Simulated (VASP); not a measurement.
# HfS2: the band gap up a ladder of functionals, part 3 of 6

How far up the ladder of functionals must one climb to get the gap of HfS2 right? LASPH is on for some levels and off for others; the table marks which. The start is a computed cell from the Materials Project.

VASP 6.6.1, plane waves and PAW; the level of theory is named at each step.

Still holding for the runs below: Spin-orbit coupling is off here; with elements this heavy it splits and shifts levels by tenths of an eV or more.

So far, least gap on mesh and path (eV): step 2 (bands, level LDA, k 4×4×3) 1.00; step 3 (bands, level PBEsol, k 4×4×3) 1.08; step 4 (bands, level PBE, k 4×4×3) 1.17; step 5 (bands, level TB-mBJ, k 4×4×3) 1.99.

## (6) Starting orbitals for the hybrid with PBE, k 4×4×3

This step: PBE; plane waves and PAW (Hf_pv, S) (VASP 6.6.1).

A hybrid converges badly from random orbitals, so a cheap semilocal run writes a WAVECAR on the same mesh first.

INCAR

```
SYSTEM = HfS2
PREC = Accurate
ENCUT = 400
EDIFF = 1E-05
NELM = 100
ISMEAR = 0
SIGMA = 0.02
LREAL = .FALSE.
ALGO = Normal
GGA = PE
NBANDS = 17
LORBIT = 11
LWAVE = .TRUE.
LCHARG = .FALSE.
KPAR = 4
```

POSCAR

```
HfS2
1.0
    3.6396641800      0.0000000000      0.0000000000
   -1.8198320900      3.1520416411      0.0000000000
    0.0000000000      0.0000000000      6.0555624700
Hf S
1 2
Direct
    0.0000000000      0.0000000000      0.0000000000
    0.6666666700      0.3333333300      0.7639520500
    0.3333333300      0.6666666700      0.2360479500
```

KPOINTS

```
Automatic mesh
0
Gamma
4 4 3
0 0 0
```

Potentials, in the order of the species: Hf_pv and S (PBE family, release 64).

On the command line:

```sh
$ mpirun -np 4 vasp_std
```

Numbers of over 12 decimals in the logs are rounded to 6 here.

The log of the run:

```text
[... set-up lines as in an earlier step ...]
 entering main loop
       N       E                     dE             d eps       ncg     rms          rms(c)
DAV:   1     0.726888160143E+02    0.72689E+02   -0.93466E+03   322   0.926E+02
DAV:   2    -0.203021292696E+02   -0.92991E+02   -0.89340E+02   398   0.212E+02
DAV:   3    -0.246608549808E+02   -0.43587E+01   -0.43467E+01   426   0.413E+01
DAV:   4    -0.247110872940E+02   -0.50232E-01   -0.50210E-01   418   0.518E+00
DAV:   5    -0.247122243488E+02   -0.11371E-02   -0.11368E-02   452   0.713E-01    0.495E+01
DAV:   6    -0.229363794421E+02    0.17758E+01   -0.48339E+00   348   0.106E+01    0.371E+01
DAV:   7    -0.229094776408E+02    0.26902E-01   -0.18931E+00   397   0.787E+00    0.368E+00
DAV:   8    -0.228344866535E+02    0.74991E-01   -0.35337E-01   382   0.331E+00    0.183E+00
DAV:   9    -0.228317923225E+02    0.26943E-02   -0.27385E-02   391   0.104E+00    0.878E-01
DAV:  10    -0.228319122620E+02   -0.11994E-03   -0.32620E-03   401   0.297E-01    0.387E-01
DAV:  11    -0.228319851097E+02   -0.72848E-04   -0.14064E-04   385   0.835E-02    0.181E-01
DAV:  12    -0.228319867436E+02   -0.16340E-05   -0.23198E-05   296   0.272E-02
   1 F= -.22831987E+02 E0= -.22831987E+02  d E =-.551576E-25
 writing wavefunctions
```

Elapsed: 3.4 s, on 4 MPI ranks of AMD EPYC 7R43, shared host; peak memory 0.5 GiB; 11 s of CPU time.

From OUTCAR (step 6):

```text
   k-points           NKPTS =      9   k-points in BZ     NKDIM =      9   number of bands    NBANDS=     17

   NELECT =      22.0000    total number of electrons

 E-fermi :   2.9880

 k-point     1 :       0.0000    0.0000    0.0000
  band No.  band energies     occupation
    ...
      7       0.1337      2.00000
      8       0.1337      2.00000
      9       2.8154      2.00000
     10       2.8459      2.00000
     11       2.8459      2.00000
     12       4.8821      0.00000
     13       4.8821      0.00000
     14       5.5563      0.00000
     15       8.4173      0.00000
     16       8.4611      0.00000
    ...

  Total        0.6839433      0.6839433      0.7734916      0.0000000      0.0000000     -0.0000000
  in kB       15.7733130     15.7733130     17.8385049      0.0000000      0.0000000     -0.0000000
  external PRESSURE =      16.4617103 kB  Pullay stress =       0.0000000 kB

 POSITION                                       TOTAL-FORCE (eV/Angst)
 -----------------------------------------------------------------------------------
      0.00000      0.00000      0.00000        -0.000000      0.000000      0.000000
      1.81983      1.05068      4.62616         0.000000      0.000000     -0.127368
     -0.00000      2.10136      1.42940        -0.000000      0.000000      0.127368
 -----------------------------------------------------------------------------------
    total drift:                               -0.000000     -0.000000      0.000000

  FREE ENERGIE OF THE ION-ELECTRON SYSTEM (eV)
  ---------------------------------------------------
  free  energy   TOTEN  =       -22.8319867436 eV

  energy  without entropy=      -22.8319867436  energy(sigma->0) =      -22.83198674

[... 7 parts as in an earlier step ...]

[... 9 further parts left out ...]
```

The gap is read on the k-mesh alone, so it is an upper bound where the band edges lie off the mesh.

A gap read on the k-mesh alone can miss the band edges.

This step gave:

| Quantity | Value |
| --- | --- |
| SCF cycles | 12 |
| bands | 17 |
| Fermi energy | 2.988 eV |
| pressure | 1.646 GPa |
| valence top at k | 0, 0, 0 |
| conduction bottom at k | 0.5, 0, 0.3333 |
| least direct gap at k | 0, 0, 0 |
| gap on the k-mesh | 1.252 eV |
| least direct gap on the k-mesh | 2.036 eV |

Force by atom:

```tsv
atom	x (eV/Å)	y (eV/Å)	z (eV/Å)	size
Hf1	0.000	0.000	0.000	0.000
S2	0.000	0.000	-0.127	0.127
S3	0.000	0.000	0.127	0.127
```

## (7) Bands with HSE06, k 4×4×3

This step: HSE06; plane waves and PAW (Hf_pv, S) (VASP 6.6.1).

HSE06 mixes in a quarter of exact exchange at short range, at far higher cost; in semiconductors this cures much of the gap error, while metals seldom gain.

INCAR

```
SYSTEM = HfS2
PREC = Accurate
ENCUT = 400
EDIFF = 1E-06
NELM = 100
ISMEAR = 0
SIGMA = 0.02
LREAL = .FALSE.
ALGO = Normal
LHFCALC = .TRUE.
AEXX = 0.25
GGA = PE
HFSCREEN = 0.2
LASPH = .TRUE.
NBANDS = 17
PRECFOCK = Fast
LORBIT = 11
LWAVE = .FALSE.
LCHARG = .FALSE.
KPAR = 4
```

POSCAR is that of step 6.

KPOINTS is that of step 6.

KPOINTS_OPT

```
Line mode
6
Line-mode
Reciprocal
  0.00000000   0.00000000   0.00000000 GAMMA
  0.50000000   0.00000000   0.00000000 M

  0.50000000   0.00000000   0.00000000 M
  0.33333333   0.33333333   0.00000000 K

  0.33333333   0.33333333   0.00000000 K
  0.00000000   0.00000000   0.00000000 GAMMA

  0.00000000   0.00000000   0.00000000 GAMMA
  0.00000000   0.00000000   0.50000000 A

  0.00000000   0.00000000   0.50000000 A
  0.50000000   0.00000000   0.50000000 L

  0.50000000   0.00000000   0.50000000 L
  0.33333333   0.33333333   0.50000000 H

  0.33333333   0.33333333   0.50000000 H
  0.00000000   0.00000000   0.50000000 A

  0.50000000   0.00000000   0.50000000 L
  0.50000000   0.00000000   0.00000000 M

  0.33333333   0.33333333   0.00000000 K
  0.33333333   0.33333333   0.50000000 H
```

The run starts from files that an earlier step left in the folder.

On the command line:

```sh
$ mpirun -np 4 vasp_std
```

The log of the run:

```text
[banner, memory and clock lines left out]
running    4 mpi-ranks, on    1 nodes
[...]
LDA part: xc-table for (Slater+PW92), standard interpolation
 found WAVECAR, reading the header
 POSCAR, INCAR and KPOINTS ok, starting setup
[...]
reading WAVECAR
 the WAVECAR file was read successfully
 initial charge from wavefunction
 entering main loop
       N       E                     dE             d eps       ncg     rms          rms(c)
DAV:   1    -0.269798212692E+02   -0.26980E+02   -0.61989E-01   334   0.438E+00    0.227E+00
DAV:   2    -0.269723213066E+02    0.75000E-02   -0.37018E-02   322   0.127E+00    0.176E+00
DAV:   3    -0.269705171885E+02    0.18041E-02   -0.15450E-02   333   0.700E-01    0.170E+00
DAV:   4    -0.269704635881E+02    0.53600E-04   -0.14670E-03   385   0.252E-01    0.115E+00
DAV:   5    -0.269702638970E+02    0.19969E-03   -0.39308E-04   368   0.103E-01    0.664E-01
DAV:   6    -0.269702518990E+02    0.11998E-04   -0.15549E-04   383   0.626E-02    0.366E-01
[...]
DAV:   9    -0.269702445777E+02   -0.63564E-07   -0.92228E-07   224   0.668E-03
   1 F= -.26970245E+02 E0= -.26970245E+02  d E =-.382999E-29
 Start KPOINTS_OPT (optional k-point list driver)
k-point batch [1-9\54]
       N       E                     dE             ncg
DAV:   1    -0.975520251890E+03   -0.49325E+04      306
DAV:   2    -0.196874893427E+04   -0.99323E+03      380
DAV:   3    -0.205585873071E+04   -0.87110E+02      403
DAV:   4    -0.205818987848E+04   -0.23311E+01      392
DAV:   5    -0.205822860406E+04   -0.38726E-01      409
DAV:   6    -0.205822966359E+04   -0.10595E-02      394
DAV:   7    -0.205822969460E+04   -0.31011E-04      391
DAV:   8    -0.205822969581E+04   -0.12119E-05      335
DAV:   9    -0.205822969589E+04   -0.81805E-07      315
[...]
k-point batch [46-54\54]
       N       E                     dE             ncg
DAV:   1    -0.106224977150E+04   -0.72549E+04      306
DAV:   2    -0.201560877451E+04   -0.95336E+03      404
DAV:   3    -0.209076524856E+04   -0.75156E+02      394
DAV:   4    -0.209216555251E+04   -0.14003E+01      400
DAV:   5    -0.209218790695E+04   -0.22354E-01      390
DAV:   6    -0.209218843823E+04   -0.53128E-03      388
DAV:   7    -0.209218845354E+04   -0.15308E-04      389
DAV:   8    -0.209218845406E+04   -0.51828E-06      315
```

Elapsed: 5.9 min, on 4 MPI ranks; peak memory 0.94 GiB; 23 min of CPU time.

From OUTCAR (step 7):

```text
 POSITION                                       TOTAL-FORCE (eV/Angst)
 -----------------------------------------------------------------------------------
      0.00000      0.00000      0.00000        -0.000000      0.000000      0.000000
      1.81983      1.05068      4.62616         0.000000     -0.000000      0.105124
     -0.00000      2.10136      1.42940        -0.000000      0.000000     -0.105124
 -----------------------------------------------------------------------------------
    total drift:                               -0.000001      0.000000      0.000001

  FREE ENERGIE OF THE ION-ELECTRON SYSTEM (eV)
  ---------------------------------------------------
  free  energy   TOTEN  =       -26.9702445777 eV

  energy  without entropy=      -26.9702445777  energy(sigma->0) =      -26.97024458

[... 1 part as in an earlier step ...]

[... 2 further parts left out ...]
[key lines of the parts left out:]
E-fermi :   2.4131
```

The k-mesh is coarse for exact exchange; levels may shift by about 0.1 eV on a finer one.

The electronic bands at the labelled points (eV, zero at the valence-band top; v1 is the highest filled band, c1 the lowest empty one):

```tsv
point	v4	v3	v2	v1	c1	c2	c3	c4
Γ	-3.06	-0.07	-0.05	-0.05	2.94	2.94	3.70	6.61
0.60 of the way	-3.22	-2.72	-1.23	-0.75	2.43	4.57	4.86	6.84
M	-2.72	-2.60	-1.94	-1.41	2.14	5.17	5.17	7.50
0.40 of the way	-2.57	-2.56	-2.15	-1.81	2.82	4.93	4.99	6.91
K	-3.81	-2.26	-2.26	-1.85	3.58	4.80	4.80	6.78
0.40 of the way	-3.32	-2.68	-2.08	-0.87	3.29	3.98	5.32	5.96
Γ	-3.06	-0.07	-0.05	-0.05	2.94	2.94	3.70	6.61
0.40 of the way	-3.05	-0.61	-0.08	-0.08	2.93	2.93	3.84	6.75
A	-3.03	-1.72	-0.15	-0.15	2.91	2.91	3.97	6.98
0.60 of the way	-2.76	-2.43	-1.17	-0.88	2.32	4.63	4.97	6.43
L	-2.84	-2.50	-1.22	-1.03	2.00	5.15	5.22	6.82
0.40 of the way	-2.71	-2.57	-1.85	-1.22	2.60	5.01	5.02	6.70
H	-3.97	-2.27	-1.96	-1.96	3.77	4.50	4.50	7.29
0.60 of the way	-2.90	-2.03	-1.36	-0.77	3.32	3.37	5.11	6.02
A	-3.03	-1.72	-0.15	-0.15	2.91	2.91	3.97	6.98
jump to L	-2.84	-2.50	-1.22	-1.03	2.00	5.15	5.22	6.82
0.60 of the way	-2.76	-2.56	-1.59	-1.34	2.11	5.17	5.18	7.04
M	-2.72	-2.60	-1.94	-1.41	2.14	5.17	5.17	7.50
jump to K	-3.81	-2.26	-2.26	-1.85	3.58	4.80	4.80	6.78
0.40 of the way	-3.87	-2.15	-2.15	-1.99	3.65	4.69	4.69	6.95
H	-3.97	-2.27	-1.96	-1.96	3.77	4.50	4.50	7.29
```

Of the projections kept (Hf, S), the largest for each band there; the rest of the weight can lie on other orbitals:

```tsv
point	v4	v3	v2	v1	c1	c2	c3	c4
Γ	S 0.55	S 0.98	S 0.93	S 0.93	Hf 0.99	Hf 0.99	Hf 0.90	S 0.58
M	S 0.59	S 0.66	S 0.85	S 0.81	Hf 0.81	Hf 0.98	Hf 1.00	Hf 0.90
K	S 0.63	S 0.74	S 0.74	S 0.76	Hf 0.99	Hf 0.80	Hf 0.80	Hf 0.88
Γ	S 0.55	S 0.98	S 0.93	S 0.93	Hf 0.99	Hf 0.99	Hf 0.90	S 0.60
A	S 0.54	S 0.96	S 0.93	S 0.93	Hf 0.99	Hf 0.99	Hf 0.82	Hf 0.63
L	S 0.60	S 0.67	S 0.80	S 0.85	Hf 0.86	Hf 1.00	Hf 0.98	Hf 0.59
```

The electronic bands as a text plot (rows in eV, shown from -5.4 to 5.9 only):

```
    5.6 |                            ++
    5.2 |      ++++   ++++             ++++++   ++++++   ++++
    4.7 |    ++    +++    ++         ++++    +++             ++++
    4.2 |  ++         ++            +++               ++
    3.8 |++++       ++++++++++++++++          ++++++    +    ++++
    3.3 | +        +    ++++++      +        +    ++++++
    2.8 |++++     +           +++++++++     +           +
    2.4 |    +++++                     ++  +                +
    1.9 |                                ++              +++
    1.4 |
    0.9 |
    0.5 |
    0.0 |****               ********                    *
   -0.5 | *               ****  *   *                 **
   -0.9 | *****         **  **   *  ********      ****** *
   -1.4 |    ****     **  **      * *  *******  **  **** ****
   -1.9 |       ******  **         * **     ******  **  *   *****
   -2.3 |  **     ******  **           *****  ******     **  ****
   -2.8 | **********  ********      **********    ****** ****
   -3.3 |*********    ****  *********           **    ***  **
   -3.7 |    **   **********        ***********     **** **  ****
   -4.2 |    **      *  ****      **   **      *******  *    ****
   -4.7 | ***      ** **    **  **           ** **
   -5.1 |*     ****           **         ****            ****
         Γ      M    K        Γ   A       L    H       A|L M|K  H
```

The gap is 2.00 eV, indirect. Against LDA that is +1.00 eV; this run took 14 times the core time, on fewer points of the path.

## (8) Bands with PBE0, k 4×4×3

This step: PBE0; plane waves and PAW (Hf_pv, S) (VASP 6.6.1).

PBE0 keeps a quarter of exact exchange at all ranges; it tends to overshoot small gaps.

Edit INCAR of step 7 so:

```diff
@@ -12,3 +12,2 @@
 GGA = PE
-HFSCREEN = 0.2
 LASPH = .TRUE.
@@ -16,2 +15,3 @@
 PRECFOCK = Fast
+HFRCUT = -1
 LORBIT = 11
```

POSCAR is that of step 7.

KPOINTS is that of step 7.

KPOINTS_OPT is that of step 7.

On the command line:

```sh
$ mpirun -np 4 vasp_std
```

The log of the run:

```text
[banner, memory and clock lines left out]
running    4 mpi-ranks, on    1 nodes
[...]
LDA part: xc-table for (Slater+PW92), standard interpolation
 found WAVECAR, reading the header
 POSCAR, INCAR and KPOINTS ok, starting setup
[...]
HFRCUT set to (new)   9.268016
 reading WAVECAR
 the WAVECAR file was read successfully
 initial charge from wavefunction
 entering main loop
       N       E                     dE             d eps       ncg     rms          rms(c)
DAV:   1    -0.289937083969E+02   -0.28994E+02   -0.63646E-01   340   0.465E+00    0.220E+00
DAV:   2    -0.289909670860E+02    0.27413E-02   -0.38355E-02   322   0.131E+00    0.174E+00
DAV:   3    -0.289873464489E+02    0.36206E-02   -0.18646E-02   331   0.800E-01    0.175E+00
DAV:   4    -0.289876954892E+02   -0.34904E-03   -0.30190E-03   367   0.337E-01    0.130E+00
DAV:   5    -0.289874406522E+02    0.25484E-03   -0.34783E-04   375   0.108E-01    0.766E-01
DAV:   6    -0.289874101468E+02    0.30505E-04   -0.27656E-04   366   0.795E-02    0.416E-01
[...]
DAV:   8    -0.289874092628E+02    0.34396E-05   -0.50939E-06   336   0.156E-02    0.145E-01
DAV:   9    -0.289874093181E+02   -0.55353E-07   -0.28066E-06   317   0.102E-02
   1 F= -.28987409E+02 E0= -.28987409E+02  d E =-.479319E-54
 Start KPOINTS_OPT (optional k-point list driver)
k-point batch [1-9\54]
       N       E                     dE             ncg
DAV:   1    -0.102323839706E+04   -0.49802E+04      306
DAV:   2    -0.204543689708E+04   -0.10222E+04      379
DAV:   3    -0.213402549741E+04   -0.88589E+02      411
DAV:   4    -0.213617619348E+04   -0.21507E+01      384
DAV:   5    -0.213621107340E+04   -0.34880E-01      410
DAV:   6    -0.213621199026E+04   -0.91686E-03      402
DAV:   7    -0.213621201407E+04   -0.23814E-04      390
DAV:   8    -0.213621201487E+04   -0.79535E-06      332
[...]
k-point batch [46-54\54]
       N       E                     dE             ncg
DAV:   1    -0.111601333006E+04   -0.73087E+04      306
DAV:   2    -0.209381321515E+04   -0.97780E+03      404
DAV:   3    -0.216959113071E+04   -0.75778E+02      393
DAV:   4    -0.217096495254E+04   -0.13738E+01      400
DAV:   5    -0.217098643947E+04   -0.21487E-01      390
DAV:   6    -0.217098694244E+04   -0.50297E-03      388
DAV:   7    -0.217098695642E+04   -0.13983E-04      387
DAV:   8    -0.217098695687E+04   -0.45286E-06      317
```

Elapsed: 5.6 min, on 4 MPI ranks; peak memory 0.55 GiB.

OUTCAR, selected parts (step 8):

```text
 POSITION                                       TOTAL-FORCE (eV/Angst)
 -----------------------------------------------------------------------------------
      0.00000      0.00000      0.00000         0.000000      0.000000      0.000000
      1.81983      1.05068      4.62616         0.000000     -0.000000      0.100972
     -0.00000      2.10136      1.42940        -0.000000      0.000000     -0.100972
 -----------------------------------------------------------------------------------
    total drift:                               -0.000001      0.000000      0.000001

  FREE ENERGIE OF THE ION-ELECTRON SYSTEM (eV)
  ---------------------------------------------------
  free  energy   TOTEN  =       -28.9874093181 eV

  energy  without entropy=      -28.9874093181  energy(sigma->0) =      -28.98740932

[... 2 parts as in an earlier step ...]

[... 1 further part left out ...]
[key lines of the parts left out:]
E-fermi :   2.1197
```

The k-mesh is coarse for unscreened exact exchange, which converges slowly with it.

Electronic bands along the path, in eV, zero at the valence-band top; v1 is the highest filled band, c1 the lowest empty one:

```tsv
point	v4	v3	v2	v1	c1	c2	c3	c4
Γ	-3.13	-0.09	-0.09	-0.07	3.64	3.64	4.40	7.28
0.60 of the way	-3.30	-2.78	-1.29	-0.79	3.12	5.26	5.55	7.54
M	-2.78	-2.66	-2.00	-1.46	2.84	5.87	5.88	8.19
0.40 of the way	-2.63	-2.62	-2.18	-1.84	3.49	5.63	5.69	7.60
K	-3.88	-2.30	-2.30	-1.91	4.24	5.50	5.50	7.48
0.40 of the way	-3.39	-2.71	-2.12	-0.91	3.96	4.67	6.02	6.64
Γ	-3.13	-0.09	-0.09	-0.07	3.64	3.64	4.40	7.28
0.40 of the way	-3.12	-0.63	-0.12	-0.12	3.63	3.63	4.54	7.44
A	-3.10	-1.78	-0.19	-0.19	3.61	3.61	4.68	7.68
0.60 of the way	-2.82	-2.48	-1.22	-0.92	3.00	5.33	5.66	7.13
L	-2.90	-2.55	-1.27	-1.05	2.68	5.86	5.93	7.50
0.40 of the way	-2.76	-2.63	-1.88	-1.24	3.26	5.71	5.71	7.38
H	-4.05	-2.35	-2.00	-2.00	4.45	5.20	5.20	8.00
0.60 of the way	-2.96	-2.06	-1.36	-0.80	4.00	4.04	5.81	6.69
A	-3.10	-1.78	-0.19	-0.19	3.61	3.61	4.68	7.68
jump to L	-2.90	-2.55	-1.27	-1.05	2.68	5.86	5.93	7.50
0.60 of the way	-2.82	-2.62	-1.63	-1.39	2.79	5.87	5.88	7.72
M	-2.78	-2.66	-2.00	-1.46	2.84	5.87	5.88	8.19
jump to K	-3.88	-2.30	-2.30	-1.91	4.24	5.50	5.50	7.48
0.40 of the way	-3.95	-2.19	-2.19	-2.06	4.32	5.39	5.39	7.65
H	-4.05	-2.35	-2.00	-2.00	4.45	5.20	5.20	8.00
```

Of the projections kept (Hf, S), the largest for each band there; the rest of the weight can lie on other orbitals:

```tsv
point	v4	v3	v2	v1	c1	c2	c3	c4
Γ	S 0.55	S 0.92	S 0.92	S 0.98	Hf 0.99	Hf 0.99	Hf 0.90	S 0.59
M	S 0.59	S 0.67	S 0.85	S 0.81	Hf 0.81	Hf 0.98	Hf 1.00	Hf 0.90
K	S 0.62	S 0.74	S 0.74	S 0.76	Hf 0.99	Hf 0.80	Hf 0.80	Hf 0.88
Γ	S 0.55	S 0.92	S 0.92	S 0.98	Hf 0.99	Hf 0.99	Hf 0.90	S 0.61
A	S 0.54	S 0.96	S 0.93	S 0.93	Hf 0.99	Hf 0.99	Hf 0.82	Hf 0.63
L	S 0.60	S 0.67	S 0.80	S 0.85	Hf 0.86	Hf 1.00	Hf 0.98	Hf 0.59
```

The electronic bands as a text plot (rows in eV, shown from -5.5 to 6.5 only):

```
    6.3 |                            ++
    5.8 |    ++++++++ ++++             +++++++  ++++++   ++++
    5.3 |    ++    +++++  ++         ++++    +++      ++     ++++
    4.8 | +++           ++  ++   ++++++         ++      +
    4.3 |+          ++++  ++  +++             ++++++         ++++
    3.8 |++        +    +++++++++++++        +      +++++
    3.3 |  ++++   +                  ++     +
    2.8 |      +++                     +++++             ++++
    2.3 |
    1.8 |
    1.3 |
    0.8 |
    0.3 |
   -0.2 |****             ***********                   *
   -0.7 | *****         **      *   *****           ****
   -1.2 |    ***          ****   *  *  ******     ****** ***
   -1.7 |      *********          **       **** **      *  ***
   -2.2 |  **   * **********         **  *   *********      *****
   -2.7 |  *********  ****           ********** ****     ****
   -3.2 |**  ***** *  ***************        *  **  *****   *
   -3.7 |  ****   **********        ********* *     **** *** **
   -4.2 |    **      *  ****      *******    *********  *    ****
   -4.7 | ***      ** **    **  **           ** **
   -5.2 |*     ****           **         ****            ****
         Γ      M    K        Γ   A       L    H       A|L M|K  H
```

The gap is 2.68 eV, indirect. Against LDA that is +1.68 eV; this run took 13 times the core time, on fewer points of the path.

(Part 3 of 6 ends here.)

[Lines on the potential files, build, host, timing and source positions are cut from VASP's logs without a mark.]

[Logs are printed without paths, hosts, clocks, repeated set-up lines and the standing remarks that a program may print on its own settings, such as how far it seeks lower states.]

[Hosts, paths, dates, database ids (printed as entryN), source tags and the programs' standing remarks are cut or masked in the printed files.]

[A measured line is paired with the nearest computed mode of its activity, which favours agreement.]

[In band tables of VASP the shares of atoms and orbitals are scaled to a sum of 1 inside the atoms' spheres.]
